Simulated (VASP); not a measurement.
# Rb2Pd (I4/mmm) in VASP: notebook, part 2 of 3

VASP 6.6.1. Earlier steps stand in the parts before.

## (3) Single point, r2SCAN

The input, POSCAR:

```
Rb2Pd
1.0
    0.0000000000      3.8800966929      4.6561160315
    3.8800966929      0.0000000000      4.6561160315
    3.8800966929      3.8800966929      0.0000000000
Rb Pd
2 1
Direct
    0.2500000000      0.2500000000      0.2500000000
    0.7500000000      0.7500000000      0.7500000000
    0.0000000000      0.0000000000      0.0000000000
```

The input, INCAR.step1:

```
SYSTEM = Rb2Pd
PREC     = Accurate       ! precision mode
ENCUT    = 520            ! plane-wave cutoff, eV
ISMEAR   = 0              ! smearing method
SIGMA    = 0.05           ! smearing width, eV
LREAL    = .FALSE.        ! projectors in reciprocal space
LASPH    = .TRUE.         ! aspherical terms in the spheres
NELM     = 100            ! most SCF steps
NBANDS   = 21             ! bands
GGA      = PE             ! functional
ALGO     = Normal         ! electronic algorithm
EDIFF    = 1E-4           ! SCF threshold, eV
LWAVE    = .TRUE.         ! write WAVECAR
LCHARG   = .FALSE.        ! write CHGCAR
```

The input, INCAR.step2:

```
SYSTEM = Rb2Pd
PREC     = Accurate       ! precision mode
ENCUT    = 520            ! plane-wave cutoff, eV
EDIFF    = 1E-7           ! SCF threshold, eV
ISMEAR   = 0              ! smearing method
SIGMA    = 0.05           ! smearing width, eV
LREAL    = .FALSE.        ! projectors in reciprocal space
LASPH    = .TRUE.         ! aspherical terms in the spheres
NELM     = 100            ! most SCF steps
ALGO     = Normal         ! electronic algorithm
ISIF     = 2              ! what is computed and relaxed
LWAVE    = .FALSE.        ! write WAVECAR
LCHARG   = .FALSE.        ! write CHGCAR
METAGGA  = R2SCAN         ! meta-GGA
LMIXTAU  = .TRUE.       
NBANDS   = 21             ! bands
ISTART   = 1
```

The input, KPOINTS:

```
Automatic mesh
0
G
  6 6 6
  0 0 0
```

Potentials or basis: VASP PAW PBE potentials, release 64 (Rb_sv, Pd).

Command:

```sh
$ cat potpaw_PBE.64/Rb_sv/POTCAR potpaw_PBE.64/Pd/POTCAR > POTCAR
$ cp INCAR.step1 INCAR
$ mpirun -np 1 vasp_std > vasp.out
$ cp INCAR.step2 INCAR
$ mpirun -np 1 vasp_std > vasp.out
```

OUTCAR:

```text
SYSTEM = Rb2Pd
   PREC = Accurate
   ENCUT = 520
   EDIFF = 1E-7
   ISMEAR = 0
   LREAL = .FALSE.
   LASPH = .TRUE.
   NELM = 100
   ISIF = 2
   METAGGA = R2SCAN
   ISTART = 1

 ion  position               nearest neighbor table
   1  0.250  0.250  0.250-   3 3.60   3 3.60   3 3.60   3 3.60   2 3.88   2 3.88   2 3.88   2 3.88
                             2 4.66   2 4.66
   2  0.750  0.750  0.750-   3 3.60   3 3.60   3 3.60   3 3.60   1 3.88   1 3.88   1 3.88   1 3.88
                             1 4.66   1 4.66
   3  0.000  0.000  0.000-   2 3.60   2 3.60   2 3.60   1 3.60   2 3.60   1 3.60   1 3.60   1 3.60

  LATTYP: Found a body centered tetragonal cell.
 ALAT       =     5.4872853664
 C/A-ratio  =     1.6970562749

  Lattice vectors:

 A1 = (  -3.8800966929,   0.0000000000,   4.6561160315)
 A2 = (   3.8800966929,   0.0000000000,   4.6561160315)
 A3 = (   0.0000000000,   3.8800966929,  -4.6561160315)

Analysis of symmetry for initial positions (statically):
=====================================================================
 Subroutine PRICEL returns:
 Original cell was already a primitive cell.

 Routine SETGRP: Setting up the symmetry group for a
 body centered tetragonal supercell.

 Subroutine GETGRP returns: Found 16 space group operations
 (whereof 16 operations were pure point group operations)
 out of a pool of 16 trial point group operations.

The static configuration has the point symmetry D_4h.

Analysis of symmetry for dynamics (positions and initial velocities):
=====================================================================
 Subroutine PRICEL returns:
 Original cell was already a primitive cell.

 Routine SETGRP: Setting up the symmetry group for a
 body centered tetragonal supercell.

 Subroutine GETGRP returns: Found 16 space group operations
 (whereof 16 operations were pure point group operations)
 out of a pool of 16 trial point group operations.

The dynamic configuration has the point symmetry D_4h.

 Subroutine INISYM returns: Found 16 space group operations
 (whereof 16 operations are pure point group operations),
 and found     1 'primitive' translations

----------------------------------------------------------------------------------------

                                     Primitive cell

  volume of cell :     140.1971

  direct lattice vectors                    reciprocal lattice vectors
     0.000000000  3.880096693  4.656116031    -0.128862768  0.128862768  0.107385640
     3.880096693  0.000000000  4.656116031     0.128862768 -0.128862768  0.107385640
     3.880096693  3.880096693  0.000000000     0.128862768  0.128862768 -0.107385640

  length of vectors
     6.060904788  6.060904788  5.487285366     0.211525180  0.211525180  0.211525180

  position of ions in fractional coordinates (direct lattice)
     0.250000000  0.250000000  0.250000000
     0.750000000  0.750000000  0.750000000
     0.000000000  0.000000000  0.000000000

  ion indices of the primitive-cell ions
   primitive index   ion index
                 1           1
                 2           2
                 3           3

----------------------------------------------------------------------------------------

 KPOINTS: Automatic mesh

Automatic generation of k-mesh.
 Grid dimensions read from file:
 generate k-points for:    6    6    6

 Generating k-lattice:

  Cartesian coordinates                     Fractional coordinates (reciprocal lattice)
    -0.021477128  0.021477128  0.017897607     0.166666667 -0.000000000  0.000000000
     0.021477128 -0.021477128  0.017897607    -0.000000000  0.166666667  0.000000000
     0.021477128  0.021477128 -0.017897607     0.000000000  0.000000000  0.166666667

  Length of vectors
     0.035254197  0.035254197  0.035254197

  Shift w.r.t. Gamma in fractional coordinates (k-lattice)
     0.000000000  0.000000000  0.000000000

 Subroutine IBZKPT returns following result:
 ===========================================

 Found     30 irreducible k-points:

 Following reciprocal coordinates:
            Coordinates               Weight
  0.000000  0.000000  0.000000      1.000000
  0.166667 -0.000000  0.000000      8.000000
  0.333333  0.000000  0.000000      8.000000
  0.500000  0.000000  0.000000      4.000000
  0.166667  0.166667  0.000000      2.000000
  0.333333  0.166667  0.000000      8.000000
[... 16 lines left out ...]
  0.333333  0.000000  0.333333      4.000000
  0.500000 -0.000000  0.333333     16.000000
 [... further k-points ...]
   k-points           NKPTS =     30   k-points in BZ     NKDIM =     30   number of bands    NBANDS=     21
   number of dos      NEDOS =    301   number of ions     NIONS =      3
   total plane-waves  NPLWV =  96768
   dimension x,y,z NGX =    48 NGY =   48 NGZ =   42
   dimension x,y,z NGXF=    96 NGYF=   96 NGZF=   84
   ions per type =               2   1
   NGX,Y,Z   is equivalent  to a cutoff of  13.17, 13.17, 12.72 a.u.
   NGXF,Y,Z  is equivalent  to a cutoff of  26.33, 26.33, 25.45 a.u.
 SYSTEM =  Rb2Pd
   PREC   = accura    normal or accurate (medium, high low for compatibility)
   ISTART =      1    job   : 0-new  1-cont  2-samecut
   ICHARG =      0    charge: 1-file 2-atom 10-const
   ISPIN  =      1    spin polarized calculation?
   LNONCOLLINEAR =      F non collinear calculations
   LSORBIT =      F    spin-orbit coupling
   LASPH  =      T    aspherical Exc in radial PAW
   ENCUT  =  520.0 eV  38.22 Ry    6.18 a.u.  11.27 11.27 10.20*2*pi/ulx,y,z
   NELM   =    100;   NELMIN=  2; NELMDL=  0     # of ELM steps
   EDIFF  = 0.1E-06   stopping-criterion for ELM
   LREAL  =      F    real-space projection
   EDIFFG = 0.1E-05   stopping-criterion for IOM
   NSW    =      0    number of steps for IOM
   IBRION =     -1    ionic relax: 0-MD 1-quasi-New 2-CG
   NFREE  =      0    steps in history (QN), initial steepest desc. (CG)
   ISIF   =      2    stress and relaxation
   ISYM   =      2    0-nonsym 1-usesym 2-fastsym
   POTIM  = 0.5000    time-step for ionic-motion
   TEBEG  =    0.0;   TEEND  =   0.0 temperature during run
   PSTRESS=    0.0 pullay stress
   NELECT =      28.0000    total number of electrons
   NUPDOWN=      -1.0000    fix difference up-down
   EMIN   =  10.00;   EMAX   =-10.00  energy-range for DOS
   EFERMI =   0.00;   METHOD = LEGACY
   ISMEAR =     0;   SIGMA  =   0.05  broadening in eV -4-tet -1-fermi 0-gaus
   EFERMI_NEDOS =   21; number of points for ismear=-14 and -15
   IALGO  =     38    algorithm
   IMIX   =      4    mixing-type and parameters
     AMIX     =   0.40;   BMIX     =  1.00
     AMIX_MAG =   1.60;   BMIX_MAG =  1.00
  volume/ion in A,a.u.               =      46.73       315.37
  Fermi-wavevector in a.u.,A,eV,Ry     =   0.956932  1.808340 12.459119  0.915719
  Thomas-Fermi vector in A             =   2.085905
   LORBIT       =      0    0 simple, 1 ext, 2 COOP (PROOUT), +10 PAW based schemes
   METAGGA = R2SCAN    functional components
   LHFCALC =     F    Hartree Fock is set to
   AEXX    =    0.0000 exact exchange contribution
   IVDW    =     0    specifies the selected vdW correction
   LEPSILON=     F    determine dielectric tensor
   LRPA    =     F    only Hartree local field effects (RPA)
 non-spin polarized calculation
 Gauss-broadening in eV      SIGMA  =   0.05
  energy-cutoff  :      520.00
  volume of cell :      140.20
 maximum number of plane-waves:      3794
 NGX is ok and might be reduce to    48
   NGX = 23   NGY = 23   NGZ = 21

 number of electron      27.9999999 magnetization

 Free energy of the ion-electron system (eV)
  ---------------------------------------------------
  ext. energy  EPLUGINS =         0.00000000
  ---------------------------------------------------
  free energy    TOTEN  =       -50.28529648 eV

  energy without entropy =      -50.28529648  energy(sigma->0) =      -50.28529648

 E-fermi :   0.9785     XC(G=0):  -7.3619

 val. band max:        0.6737875384   @ k =   0.5000   0.0000   0.5000
 cond. band min:       1.2359138759   @ k =   0.5000   0.5000   0.0000
 fundamental gap:      0.5621263375
 Fermi energy:         0.9784902492

 k-point     1 :       0.0000    0.0000    0.0000
  band No.  band energies     occupation
      1     -28.1383      2.00000
      2     -28.0574      2.00000
      3     -11.9341      2.00000
      4     -11.9341      2.00000
      5     -11.5777      2.00000
      6     -11.5529      2.00000
[... 565 lines left out ...]
     20       5.3986      0.00000
     21       5.5956      0.00000

 [... further k-points ...]

------------------------ aborting loop because EDIFF is reached ----------------------------------------

  FORCE on cell =-STRESS in cart. coord.  units (eV):
  Direction    XX          YY          ZZ          XY          YZ          ZX
  --------------------------------------------------------------------------------------
  -------------------------------------------------------------------------------------
  Total        0.3938016      0.3938016     -2.3885565      0.0000000      0.0000000      0.0000000
  in kB        4.5003803      4.5003803    -27.2965154      0.0000000      0.0000000      0.0000000
  external PRESSURE =      -6.0985849 kB  Pullay stress =       0.0000000 kB

 VOLUME and BASIS-vectors are now :
 -----------------------------------------------------------------------------
  energy-cutoff  :      520.00
  volume of cell :      140.20
      direct lattice vectors                 reciprocal lattice vectors
     0.000000000  3.880096693  4.656116031    -0.128862768  0.128862768  0.107385640
     3.880096693  0.000000000  4.656116031     0.128862768 -0.128862768  0.107385640
     3.880096693  3.880096693  0.000000000     0.128862768  0.128862768 -0.107385640

 POSITION                                       TOTAL-FORCE (eV/Angst)
 -----------------------------------------------------------------------------------
      1.94005      1.94005      2.32806        -0.000000      0.000000     -0.000000
      5.82015      5.82015      6.98417         0.000000     -0.000000      0.000000
      0.00000      0.00000      0.00000         0.000000      0.000000     -0.000000
 -----------------------------------------------------------------------------------
    total drift:                               -0.000000     -0.000000     -0.000000

  FREE ENERGIE OF THE ION-ELECTRON SYSTEM (eV)
  ---------------------------------------------------
  free  energy   TOTEN  =       -50.2852964849 eV

  energy  without entropy=      -50.2852964849  energy(sigma->0) =      -50.28529648
```

It took 10 min on 1 thread of Oxide Virtual Turin-like, shared host; peak memory 0.34 GiB.

Results:

| Quantity | Value |
| --- | --- |
| Free energy | -50.2853 eV |
| Pressure | -0.6 GPa |
| Band gap on the k mesh | 0.56 eV (least direct gap 0.89 eV) |

Caveat: the PAW data sets were made with another functional, which shifts forces and pressure a little. A k mesh can miss the band edges.

(Part 2 of 3 ends here.)
